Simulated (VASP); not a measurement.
# V4F in VASP: single point with PBEsol

Aim: the single point of V4F with PBEsol.

All numbers are computed with VASP 6.6.1; they aren't measurements. Logs are shortened: lines on timing, memory, paths and dates and some standing lists are left out, and cuts for length are marked.

### 1 The cell of the first run

The cell holds a slab with vacuum, 5 atoms: a = 2.562 Å, b = 2.562 Å, c = 25.277 Å, α = 90.00°, β = 90.00°, γ = 109.47°.

### 2 Single point, PBEsol

Contents of INCAR:

```
PREC = Accurate ; ENCUT = 520
EDIFF = 1E-6 ; ISMEAR = 0
SIGMA = 0.1 ; LREAL = F
LASPH = T ; NELM = 80
ALGO = Normal ; ISIF = 2
LWAVE = F ; LCHARG = F
LDIPOL = T ; IDIPOL = 3
DIPOL = 0.5 0.5 0.499 ; GGA = PS
NBANDS = 38
```

Contents of KPOINTS:

```
Automatic mesh
0
Gamma
  12 12 1
```

Contents of POSCAR:

```
V4F
1.0
    2.5624431093      0.0000000000      0.0000000000
   -0.8541477031      2.4158945320      0.0000000000
    0.0000000000      0.0000000000     25.2766781127
V F
4 1
Direct
    0.5000000000      0.5000000000      0.3362783655
    0.0000000000      0.0000000000      0.4190513481
    0.5000000000      0.5000000000      0.4991778830
    0.0000000000      0.0000000000      0.5858347110
    0.0000000000      0.0000000000      0.6536005521
```

Potentials or basis: VASP PAW PBE potentials, release 64 (V_sv, F).

Run with:

```bash
$ cat potpaw_PBE.64/V_sv/POTCAR potpaw_PBE.64/F/POTCAR > POTCAR
$ mpirun -np 1 vasp_std > vasp.out
```

OUTCAR:

```text
PREC = Accurate
   ENCUT = 520
   EDIFF = 1E-6
   ISMEAR = 0
   LREAL = F
   LASPH = T
   NELM = 80
   ISIF = 2
   GGA = PS

 ion  position               nearest neighbor table
   1  0.500  0.500  0.336-   2 2.56   2 2.56
   2  0.000  0.000  0.419-   3 2.51   3 2.51   1 2.56   1 2.56   3 2.91   3 2.91
   3  0.500  0.500  0.499-   2 2.51   2 2.51   4 2.64   4 2.64   2 2.91   2 2.91
   4  0.000  0.000  0.586-   5 1.71   3 2.64   3 2.64
   5  0.000  0.000  0.654-   4 1.71

  LATTYP: Found a base centered orthorhombic cell.
 ALAT       =     2.9588544379
 B/A-ratio  =     1.4142135624
 C/A-ratio  =     8.5427244372

  Lattice vectors:

 A1 = (   2.5624431093,   0.0000000000,   0.0000000000)
 A2 = (  -0.8541477031,   2.4158945320,   0.0000000000)
 A3 = (   0.0000000000,   0.0000000000,  25.2766781127)

Analysis of symmetry for initial positions (statically):
=====================================================================
 Subroutine PRICEL returns:
 Original cell was already a primitive cell.

 Routine SETGRP: Setting up the symmetry group for a
 base centered orthorhombic supercell.

 Subroutine GETGRP returns: Found  4 space group operations
 (whereof  4 operations were pure point group operations)
 out of a pool of  8 trial point group operations.

The static configuration has the point symmetry C_2v.

Analysis of symmetry for dynamics (positions and initial velocities):
=====================================================================
 Subroutine PRICEL returns:
 Original cell was already a primitive cell.

 Routine SETGRP: Setting up the symmetry group for a
 base centered orthorhombic supercell.

 Subroutine GETGRP returns: Found  4 space group operations
 (whereof  4 operations were pure point group operations)
 out of a pool of  8 trial point group operations.

The dynamic configuration has the point symmetry C_2v.

 Subroutine INISYM returns: Found  4 space group operations
 (whereof  4 operations are pure point group operations),
 and found     1 'primitive' translations

----------------------------------------------------------------------------------------

                                     Primitive cell

  volume of cell :     156.4776

  direct lattice vectors                    reciprocal lattice vectors
[... 98 lines left out ...]
   NFREE  =      0    steps in history (QN), initial steepest desc. (CG)
   ISIF   =      2    stress and relaxation
   ISYM   =      2    0-nonsym 1-usesym 2-fastsym
   POTIM  = 0.5000    time-step for ionic-motion
   TEBEG  =    0.0;   TEEND  =   0.0 temperature during run
   PSTRESS=    0.0 pullay stress
   NELECT =      59.0000    total number of electrons
   NUPDOWN=      -1.0000    fix difference up-down
   EMIN   =  10.00;   EMAX   =-10.00  energy-range for DOS
   EFERMI =   0.00;   METHOD = LEGACY
   ISMEAR =     0;   SIGMA  =   0.10  broadening in eV -4-tet -1-fermi 0-gaus
   EFERMI_NEDOS =   21; number of points for ismear=-14 and -15
   IALGO  =     38    algorithm
   IMIX   =      4    mixing-type and parameters
     AMIX     =   0.40;   BMIX     =  1.00
     AMIX_MAG =   1.60;   BMIX_MAG =  1.00
  volume/ion in A,a.u.               =      31.30       211.19
  Fermi-wavevector in a.u.,A,eV,Ry     =   1.182700  2.234980 19.031563  1.398780
  Thomas-Fermi vector in A             =   2.318949
   LORBIT       =      0    0 simple, 1 ext, 2 COOP (PROOUT), +10 PAW based schemes
   GGA     = PS    functional components
   LHFCALC =     F    Hartree Fock is set to
   AEXX    =    0.0000 exact exchange contribution
   IVDW    =     0    specifies the selected vdW correction
   LEPSILON=     F    determine dielectric tensor
   LRPA    =     F    only Hartree local field effects (RPA)
 non-spin polarized calculation
 Gauss-broadening in eV      SIGMA  =   0.10
  energy-cutoff  :      520.00
  volume of cell :      156.48
 maximum number of plane-waves:      4274
   NGX =  9   NGY =  9   NGZ = 93

 dipolmoment           0.000000      0.000000     -0.064192 electrons x Angstroem

 number of electron      59.0000007 magnetization

 dipolmoment           0.000000      0.000000      0.082942 electrons x Angstroem

 Free energy of the ion-electron system (eV)
  ---------------------------------------------------
  ext. energy  EPLUGINS =         0.00000000
  ---------------------------------------------------
  free energy    TOTEN  =       -42.16770194 eV

  energy without entropy =      -42.13833678  energy(sigma->0) =      -42.15301936

 E-fermi :  -0.2734     XC(G=0):  -5.6894

 val. band max:       -0.2854852192   @ k =   0.4167   0.0833   0.0000
 cond. band min:      -0.2664490378   @ k =   0.1667   0.1667   0.0000
 fundamental gap:      0.0190361813
 Fermi energy:        -0.2734152492

 k-point     1 :       0.0000    0.0000    0.0000
  band No.  band energies     occupation
      1     -64.4450      2.00000
      2     -63.8802      2.00000
      3     -63.6961      2.00000
      4     -63.5526      2.00000
      5     -38.8272      2.00000
      6     -38.0921      2.00000
[... 973 lines left out ...]
     37       2.1905      0.00000
     38       2.6906      0.00000

 [... further k-points ...]

------------------------ aborting loop because EDIFF is reached ----------------------------------------

 vacuum level on the upper side and lower side of the slab       (xc-potential included)         0.968        -1.392

  FORCE on cell =-STRESS in cart. coord.  units (eV):
  Direction    XX          YY          ZZ          XY          YZ          ZX
  --------------------------------------------------------------------------------------
  -------------------------------------------------------------------------------------
  Total       -1.0744664     -0.8017227     -0.0154890      0.3857177      0.0000000      0.0000000
  in kB      -11.0014823     -8.2088549     -0.1585920      3.9493715      0.0000000      0.0000000
  external PRESSURE =      -6.4563097 kB  Pullay stress =       0.0000000 kB

 VOLUME and BASIS-vectors are now :
 -----------------------------------------------------------------------------
  energy-cutoff  :      520.00
  volume of cell :      156.48
      direct lattice vectors                 reciprocal lattice vectors
     2.562443109  0.000000000  0.000000000     0.390252567  0.137975118  0.000000000
    -0.854147703  2.415894532  0.000000000     0.000000000  0.413925354  0.000000000
     0.000000000  0.000000000 25.276678113     0.000000000  0.000000000  0.039562161

 POSITION                                       TOTAL-FORCE (eV/Angst)
 -----------------------------------------------------------------------------------
      0.85415      1.20795      8.50000         0.000000      0.000000      0.280973
      0.00000      0.00000     10.59223         0.000000      0.000000     -0.326083
      0.85415      1.20795     12.61756         0.000000      0.000000      0.027487
      0.00000      0.00000     14.80796         0.000000      0.000000     -0.276111
      0.00000      0.00000     16.52085        -0.000000      0.000000      0.293734
 -----------------------------------------------------------------------------------
    total drift:                               -0.000000     -0.000001      0.000494

  FREE ENERGIE OF THE ION-ELECTRON SYSTEM (eV)
  ---------------------------------------------------
  free  energy   TOTEN  =       -42.1677019412 eV

  energy  without entropy=      -42.1383367803  energy(sigma->0) =      -42.15301936

 vacuum level on the upper side and lower side of the slab         6.928         4.517
```

stdout:

```text
POSCAR found type information on POSCAR V F
 POSCAR found :  2 types and       5 ions
 scaLAPACK will be used
 -----------------------------------------------------------------------------
|                                                                             |
|                                                                             |
|     You enforced a specific xc type in the INCAR file but a different       |
|     I HOPE YOU KNOW WHAT YOU ARE DOING!                                     |
|                                                                             |
 -----------------------------------------------------------------------------

 LDA part: xc-table for (Slater+PW92), standard interpolation
 POSCAR, INCAR and KPOINTS ok, starting setup
 FFT: planning ... GRIDC
 FFT: planning ... GRID_SOFT
 FFT: planning ... GRID
 WAVECAR not read
 entering main loop
```

It took 5.1 min on 1 thread of Intel Xeon 6975P-C (Granite Rapids), shared host; peak memory 0.38 GiB.

What came out:

```yaml
Free_energy: -42.1677 eV
Largest_force: 0.326 eV/Å
Band_gap_on_the_k_mesh: zero (an odd number of electrons rules out a gap without spin polarisation)
```

Forces on the atoms (eV/Å):
```
V    0.000  0.000  0.281
V    0.000  0.000 -0.326
V    0.000  0.000  0.027
V    0.000  0.000 -0.276
F    0.000  0.000  0.294
```

Caveat: the PAW data sets were made with another functional, which shifts forces and pressure a little; the run has no spin polarisation.
